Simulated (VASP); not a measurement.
# LiGa (Fd-3m) in VASP: further runs

LiGa is run at these levels: PBEsol; tasks: single point.

Program: VASP 6.6.1. These are calculated values, not measurements. Logs are shortened: lines on timing, memory, paths and dates and some standing lists are left out, and cuts for length are marked.

### 1 The cell of the first run

Symmetry: Fd-3m, No. 227, cubic system. Conventional cell: a = 6.276 Å, b = 6.276 Å, c = 6.276 Å, α = 90.00°, β = 90.00°, γ = 90.00°. Within 3.6 Å of Li (site symmetry -43m) lie 10 Ga at 2.72 to 3.14 Å and 4 Li at 2.72 Å. Within 3.6 Å of Ga (site symmetry -43m) lie 10 Li at 2.72 to 3.14 Å and 4 Ga at 2.72 Å.

### 2 Single point, PBEsol (15.45 Å³/atom)

File INCAR:

```
SYSTEM = LiGa
ALGO     = Fast           ! electronic algorithm
EDIFF    = 1E-6           ! SCF threshold, eV
ENCUT    = 520            ! plane-wave cutoff, eV
GGA      = PS             ! functional
ISIF     = 2              ! what is computed and relaxed
ISMEAR   = 0              ! smearing method
LASPH    = .True.         ! aspherical terms in the spheres
LCHARG   = .False.        ! write CHGCAR
LREAL    = .False.        ! projectors in reciprocal space
LWAVE    = .False.        ! write WAVECAR
NBANDS   = 24             ! bands
NELM     = 100            ! most SCF steps
PREC     = Accurate       ! precision mode
SIGMA    = 0.1            ! smearing width, eV
```

File KPOINTS:

```
k-points
0
Gamma
  12 12 12
  0 0 0
```

File POSCAR:

```
LiGa
1.0
    0.0000000000      3.1382312265      3.1382312265
    3.1382312265      0.0000000000      3.1382312265
    3.1382312265      3.1382312265      0.0000000000
Li Ga
2 2
Direct
    0.0000000000      0.0000000000      0.0000000000
    0.2500000000      0.2500000000      0.2500000000
    0.5000000000      0.5000000000      0.5000000000
    0.7500000000      0.7500000000      0.7500000000
```

Potentials or basis: VASP PAW PBE potentials, release 64 (Li_sv, Ga_d).

On the command line:

```console
$ cat potpaw_PBE.64/Li_sv/POTCAR potpaw_PBE.64/Ga_d/POTCAR > POTCAR
$ mpirun -np 1 vasp_std > vasp.out
```

OUTCAR:

```text
SYSTEM = LiGa
   EDIFF = 1E-6
   ENCUT = 520
   GGA = PS
   ISIF = 2
   ISMEAR = 0
   LASPH = .True.
   LREAL = .False.
   NELM = 100
   PREC = Accurate

 ion  position               nearest neighbor table
   1  0.000  0.000  0.000-   4 2.72   4 2.72   4 2.72   4 2.72
   2  0.250  0.250  0.250-   3 2.72   3 2.72   3 2.72   3 2.72
   3  0.500  0.500  0.500-   2 2.72   2 2.72   2 2.72   4 2.72   4 2.72   4 2.72   4 2.72   2 2.72

   4  0.750  0.750  0.750-   3 2.72   3 2.72   3 2.72   1 2.72   1 2.72   1 2.72   3 2.72   1 2.72

  LATTYP: Found a face centered cubic cell.
 ALAT       =     6.2764624530

  Lattice vectors:

 A1 = (   0.0000000000,   3.1382312265,   3.1382312265)
 A2 = (   3.1382312265,   0.0000000000,   3.1382312265)
 A3 = (   3.1382312265,   3.1382312265,   0.0000000000)

Analysis of symmetry for initial positions (statically):
=====================================================================
 Subroutine PRICEL returns:
 Original cell was already a primitive cell.

 Routine SETGRP: Setting up the symmetry group for a
 face centered cubic supercell.

 Subroutine GETGRP returns: Found 48 space group operations
 (whereof 24 operations were pure point group operations)
 out of a pool of 48 trial point group operations.

The static configuration has the point symmetry T_d .
 The point group associated with its full space group is O_h .

Analysis of symmetry for dynamics (positions and initial velocities):
=====================================================================
 Subroutine PRICEL returns:
 Original cell was already a primitive cell.

 Routine SETGRP: Setting up the symmetry group for a
 face centered cubic supercell.

 Subroutine GETGRP returns: Found 48 space group operations
 (whereof 24 operations were pure point group operations)
 out of a pool of 48 trial point group operations.

The dynamic configuration has the point symmetry T_d .
 The point group associated with its full space group is O_h .

 Subroutine INISYM returns: Found 48 space group operations
 (whereof 24 operations are pure point group operations),
 and found     1 'primitive' translations

----------------------------------------------------------------------------------------

                                     Primitive cell

  volume of cell :      61.8137

  direct lattice vectors                    reciprocal lattice vectors
     0.000000000  3.138231226  3.138231226    -0.159325417  0.159325417  0.159325417
     3.138231226  0.000000000  3.138231226     0.159325417 -0.159325417  0.159325417
     3.138231226  3.138231226  0.000000000     0.159325417  0.159325417 -0.159325417

  length of vectors
     4.438129162  4.438129162  4.438129162     0.275959718  0.275959718  0.275959718

  position of ions in fractional coordinates (direct lattice)
     0.000000000  0.000000000  0.000000000
     0.250000000  0.250000000  0.250000000
     0.500000000  0.500000000  0.500000000
     0.750000000  0.750000000  0.750000000

  ion indices of the primitive-cell ions
   primitive index   ion index
                 1           1
                 2           2
                 3           3
                 4           4

----------------------------------------------------------------------------------------

 KPOINTS: k-points

Automatic generation of k-mesh.
 Grid dimensions read from file:
 generate k-points for:   12   12   12

 Generating k-lattice:

  Cartesian coordinates                     Fractional coordinates (reciprocal lattice)
    -0.013277118  0.013277118  0.013277118     0.083333333  0.000000000  0.000000000
     0.013277118 -0.013277118  0.013277118     0.000000000  0.083333333  0.000000000
     0.013277118  0.013277118 -0.013277118     0.000000000  0.000000000  0.083333333

  Length of vectors
     0.022996643  0.022996643  0.022996643

  Shift w.r.t. Gamma in fractional coordinates (k-lattice)
     0.000000000  0.000000000  0.000000000

 Subroutine IBZKPT returns following result:
 ===========================================

 Found     72 irreducible k-points:

 Following reciprocal coordinates:
            Coordinates               Weight
  0.000000  0.000000  0.000000      1.000000
  0.083333  0.000000  0.000000      8.000000
  0.166667  0.000000  0.000000      8.000000
  0.250000  0.000000  0.000000      8.000000
  0.333333  0.000000  0.000000      8.000000
  0.416667  0.000000  0.000000      8.000000
[... 16 lines left out ...]
  0.500000  0.166667  0.000000     24.000000
 -0.416667  0.166667  0.000000     24.000000
 [... further k-points ...]
   k-points           NKPTS =     72   k-points in BZ     NKDIM =     72   number of bands    NBANDS=     24
   number of dos      NEDOS =    301   number of ions     NIONS =      4
   total plane-waves  NPLWV =  46656
   dimension x,y,z NGX =    36 NGY =   36 NGZ =   36
   dimension x,y,z NGXF=    72 NGYF=   72 NGZF=   72
   ions per type =               2   2
   NGX,Y,Z   is equivalent  to a cutoff of  13.49, 13.49, 13.49 a.u.
   NGXF,Y,Z  is equivalent  to a cutoff of  26.97, 26.97, 26.97 a.u.
 SYSTEM =  LiGa
   PREC   = accura    normal or accurate (medium, high low for compatibility)
   ISTART =      0    job   : 0-new  1-cont  2-samecut
   ICHARG =      2    charge: 1-file 2-atom 10-const
   ISPIN  =      1    spin polarized calculation?
   LNONCOLLINEAR =      F non collinear calculations
   LSORBIT =      F    spin-orbit coupling
   LASPH  =      T    aspherical Exc in radial PAW
   ENCUT  =  520.0 eV  38.22 Ry    6.18 a.u.   8.25  8.25  8.25*2*pi/ulx,y,z
   NELM   =    100;   NELMIN=  2; NELMDL= -5     # of ELM steps
   EDIFF  = 0.1E-05   stopping-criterion for ELM
   LREAL  =      F    real-space projection
   EDIFFG = 0.1E-04   stopping-criterion for IOM
   NSW    =      0    number of steps for IOM
   IBRION =     -1    ionic relax: 0-MD 1-quasi-New 2-CG
   NFREE  =      0    steps in history (QN), initial steepest desc. (CG)
   ISIF   =      2    stress and relaxation
   ISYM   =      2    0-nonsym 1-usesym 2-fastsym
   POTIM  = 0.5000    time-step for ionic-motion
   TEBEG  =    0.0;   TEEND  =   0.0 temperature during run
   PSTRESS=    0.0 pullay stress
   NELECT =      32.0000    total number of electrons
   NUPDOWN=      -1.0000    fix difference up-down
   EMIN   =  10.00;   EMAX   =-10.00  energy-range for DOS
   EFERMI =   0.00;   METHOD = LEGACY
   ISMEAR =     0;   SIGMA  =   0.10  broadening in eV -4-tet -1-fermi 0-gaus
   EFERMI_NEDOS =   21; number of points for ismear=-14 and -15
   IALGO  =     68    algorithm
   IMIX   =      4    mixing-type and parameters
     AMIX     =   0.40;   BMIX     =  1.00
     AMIX_MAG =   1.60;   BMIX_MAG =  1.00
  volume/ion in A,a.u.               =      15.45       104.28
  Fermi-wavevector in a.u.,A,eV,Ry     =   1.314508  2.484060 23.509931  1.727931
  Thomas-Fermi vector in A             =   2.444756
   LORBIT       =      0    0 simple, 1 ext, 2 COOP (PROOUT), +10 PAW based schemes
   GGA     = PS    functional components
   LHFCALC =     F    Hartree Fock is set to
   AEXX    =    0.0000 exact exchange contribution
   IVDW    =     0    specifies the selected vdW correction
   LEPSILON=     F    determine dielectric tensor
   LRPA    =     F    only Hartree local field effects (RPA)
 non-spin polarized calculation
 RMM-DIIS sequential band-by-band and
 Gauss-broadening in eV      SIGMA  =   0.10
  energy-cutoff  :      520.00
  volume of cell :       61.81
 maximum number of plane-waves:      1687
 NGX is ok and might be reduce to    36
   NGX = 17   NGY = 17   NGZ = 17

 number of electron      32.0000007 magnetization

 Free energy of the ion-electron system (eV)
  ---------------------------------------------------
  ext. energy  EPLUGINS =         0.00000000
  ---------------------------------------------------
  free energy    TOTEN  =       -11.98269795 eV

  energy without entropy =      -11.97945667  energy(sigma->0) =      -11.98107731

 E-fermi :   5.0103     XC(G=0): -10.0234

 val. band max:        5.0018037555   @ k =   0.5000   0.4167   0.0000
 cond. band min:       5.0183579355   @ k =  -0.4167   0.4167   0.0000
 fundamental gap:      0.0165541800
 Fermi energy:         5.0103378606

 k-point     1 :       0.0000    0.0000    0.0000
  band No.  band energies     occupation
      1     -41.6547      2.00000
      2     -41.6078      2.00000
      3     -10.4531      2.00000
      4     -10.4531      2.00000
      5     -10.4531      2.00000
      6     -10.4313      2.00000
[... 16 lines left out ...]
     23       9.1708      0.00000
     24       9.9988      0.00000

 k-point     2 :       0.0833    0.0000    0.0000
  band No.  band energies     occupation
      1     -41.6539      2.00000
      2     -41.6085      2.00000
      3     -10.4594      2.00000
      4     -10.4594      2.00000
      5     -10.4521      2.00000
      6     -10.4232      2.00000
[... 16 lines left out ...]
     23       9.2815      0.00000
     24      10.2276      0.00000

 k-point     3 :       0.1667    0.0000    0.0000
  band No.  band energies     occupation
      1     -41.6522      2.00000
      2     -41.6102      2.00000
      3     -10.4678      2.00000
      4     -10.4678      2.00000
      5     -10.4495      2.00000
      6     -10.4102      2.00000
[... 16 lines left out ...]
     23       9.4707      0.00000
     24      11.1031      0.00000

 k-point     4 :       0.2500    0.0000    0.0000
  band No.  band energies     occupation
      1     -41.6495      2.00000
      2     -41.6126      2.00000
      3     -10.4731      2.00000
      4     -10.4731      2.00000
      5     -10.4464      2.00000
      6     -10.4001      2.00000
[... 16 lines left out ...]
     23       9.9760      0.00000
     24      12.6328      0.00000

 k-point     5 :       0.3333    0.0000    0.0000
  band No.  band energies     occupation
      1     -41.6464      2.00000
      2     -41.6156      2.00000
      3     -10.4749      2.00000
      4     -10.4749      2.00000
      5     -10.4436      2.00000
      6     -10.3951      2.00000
[... 16 lines left out ...]
     23      11.0406      0.00000
     24      14.5445      0.00000

 k-point     6 :       0.4167    0.0000    0.0000
  band No.  band energies     occupation
      1     -41.6438      2.00000
      2     -41.6183      2.00000
      3     -10.4746      2.00000
      4     -10.4746      2.00000
      5     -10.4419      2.00000
      6     -10.3942      2.00000
[... 16 lines left out ...]
     23      12.0610      0.00000
     24      14.4965      0.00000
[... 379 lines left out ...]
 k-point    21 :       0.3333    0.1667    0.0000
  band No.  band energies     occupation
      1     -41.6465      2.00000
      2     -41.6156      2.00000
      3     -10.4859      2.00000
      4     -10.4693      2.00000
      5     -10.4498      2.00000
      6     -10.3938      2.00000
[... 16 lines left out ...]
     23      11.3123      0.00000
     24      13.4959      0.00000

 k-point    22 :       0.4167    0.1667    0.0000
  band No.  band energies     occupation
      1     -41.6434      2.00000
      2     -41.6186      2.00000
      3     -10.4910      2.00000
      4     -10.4733      2.00000
      5     -10.4394      2.00000
      6     -10.3850      2.00000
[... 16 lines left out ...]
     23      12.4070      0.00000
     24      14.2387      0.00000

 k-point    23 :       0.5000    0.1667    0.0000
  band No.  band energies     occupation
      1     -41.6411      2.00000
      2     -41.6209      2.00000
      3     -10.4933      2.00000
      4     -10.4776      2.00000
      5     -10.4298      2.00000
      6     -10.3769      2.00000
[... 16 lines left out ...]
     23      12.9421      0.00000
     24      13.8896      0.00000

 k-point    24 :      -0.4167    0.1667    0.0000
  band No.  band energies     occupation
      1     -41.6407      2.00000
      2     -41.6213      2.00000
      3     -10.4922      2.00000
      4     -10.4820      2.00000
      5     -10.4230      2.00000
      6     -10.3784      2.00000
[... 16 lines left out ...]
     23      12.1561      0.00000
     24      14.8297      0.00000

 [... further k-points ...]

------------------------ aborting loop because EDIFF is reached ----------------------------------------

  FORCE on cell =-STRESS in cart. coord.  units (eV):
  Direction    XX          YY          ZZ          XY          YZ          ZX
  --------------------------------------------------------------------------------------
  -------------------------------------------------------------------------------------
  Total       -0.9292838     -0.9292838     -0.9292838      0.0000000     -0.0000000      0.0000000
  in kB      -24.0865240    -24.0865240    -24.0865240      0.0000000     -0.0000000      0.0000000
  external PRESSURE =     -24.0865240 kB  Pullay stress =       0.0000000 kB

 VOLUME and BASIS-vectors are now :
 -----------------------------------------------------------------------------
  energy-cutoff  :      520.00
  volume of cell :       61.81
      direct lattice vectors                 reciprocal lattice vectors
     0.000000000  3.138231226  3.138231226    -0.159325417  0.159325417  0.159325417
     3.138231226  0.000000000  3.138231226     0.159325417 -0.159325417  0.159325417
     3.138231226  3.138231226  0.000000000     0.159325417  0.159325417 -0.159325417

 POSITION                                       TOTAL-FORCE (eV/Angst)
 -----------------------------------------------------------------------------------
      0.00000      0.00000      0.00000         0.000000      0.000000      0.000000
      1.56912      1.56912      1.56912        -0.000000     -0.000000     -0.000000
      3.13823      3.13823      3.13823        -0.000000     -0.000000     -0.000000
      4.70735      4.70735      4.70735         0.000000      0.000000      0.000000
 -----------------------------------------------------------------------------------
    total drift:                                0.000000      0.000000      0.000000

  FREE ENERGIE OF THE ION-ELECTRON SYSTEM (eV)
  ---------------------------------------------------
  free  energy   TOTEN  =       -11.9826979508 eV

  energy  without entropy=      -11.9794566719  energy(sigma->0) =      -11.98107731
```

Wall time 3.1 min (1 thread of Intel Xeon Platinum 8488C (Sapphire Rapids), shared host); peak memory 0.25 GiB.

Results:

```
Free energy            : -11.9827 eV
Band gap on the k mesh : zero (bands 16 and 17 overlap by 0.70 eV)
```

Caveat: the cutoff is under 1.25 times the usual one of these potentials, so pressure, stress and relaxed cells hold a basis-set (Pulay) error; the PAW data sets were made with another functional, which shifts forces and pressure a little.

### 3 Single point, PBEsol (16.04 Å³/atom)

This run uses another cell than the first one, of 16.04 Å³/atom.

File INCAR:

```
SYSTEM = LiGa
PREC     = Accurate       ! precision mode
ENCUT    = 520            ! plane-wave cutoff, eV
EDIFF    = 1E-6           ! SCF threshold, eV
ISMEAR   = 0              ! smearing method
SIGMA    = 0.1            ! smearing width, eV
LREAL    = .FALSE.        ! projectors in reciprocal space
LASPH    = .TRUE.         ! aspherical terms in the spheres
NELM     = 60             ! most SCF steps
ALGO     = Normal         ! electronic algorithm
ISIF     = 2              ! what is computed and relaxed
LWAVE    = .FALSE.        ! write WAVECAR
LCHARG   = .FALSE.        ! write CHGCAR
GGA      = PS             ! functional
NBANDS   = 24             ! bands
```

File KPOINTS:

```
Automatic mesh
0
G
  12 12 12
  0 0 0
```

File POSCAR:

```
LiGa
1.0
    0.0000000000      3.1772194519      3.1772194519
    3.1772194519      0.0000000000      3.1772194519
    3.1772194519      3.1772194519      0.0000000000
Li Ga
2 2
Direct
    0.0000000000      0.0000000000      0.0000000000
    0.2500000000      0.2500000000      0.2500000000
    0.5000000000      0.5000000000      0.5000000000
    0.7500000000      0.7500000000      0.7500000000
```

Potentials or basis: VASP PAW PBE potentials, release 64 (Li_sv, Ga_d).

On the command line:

```console
$ cat potpaw_PBE.64/Li_sv/POTCAR potpaw_PBE.64/Ga_d/POTCAR > POTCAR
$ mpirun -np 1 vasp_std > vasp.out
```

Run time: 99 s. Hardware: 1 thread of Intel Xeon Platinum 8488C (Sapphire Rapids), shared host; peak memory 0.25 GiB.

It converged, with:

```
Free energy            : -11.9394 eV
Band gap on the k mesh : zero (bands 16 and 17 overlap by 0.82 eV)
```

Levels at points of the mesh, in eV from the Fermi level:
```tsv
k point	band 12	band 13	band 14	band 15	band 16	band 17	band 18	band 19	band 20	band 21
(0.00, 0.00, 0.00)	-15.13	-9.97	0.06	0.54	0.54	0.54	1.08	1.08	1.08	4.15
(0.50, 0.00, 0.00)	-15.12	-8.40	-6.00	-0.87	-0.87	-0.29	1.01	1.01	4.69	7.37
(0.50, 0.50, 0.00)	-15.11	-6.93	-6.93	-2.97	-2.97	-0.04	-0.04	7.10	7.10	7.55
```

Caveat: the cutoff is under 1.25 times the usual one of these potentials, so pressure, stress and relaxed cells hold a basis-set (Pulay) error; the PAW data sets were made with another functional, which shifts forces and pressure a little.
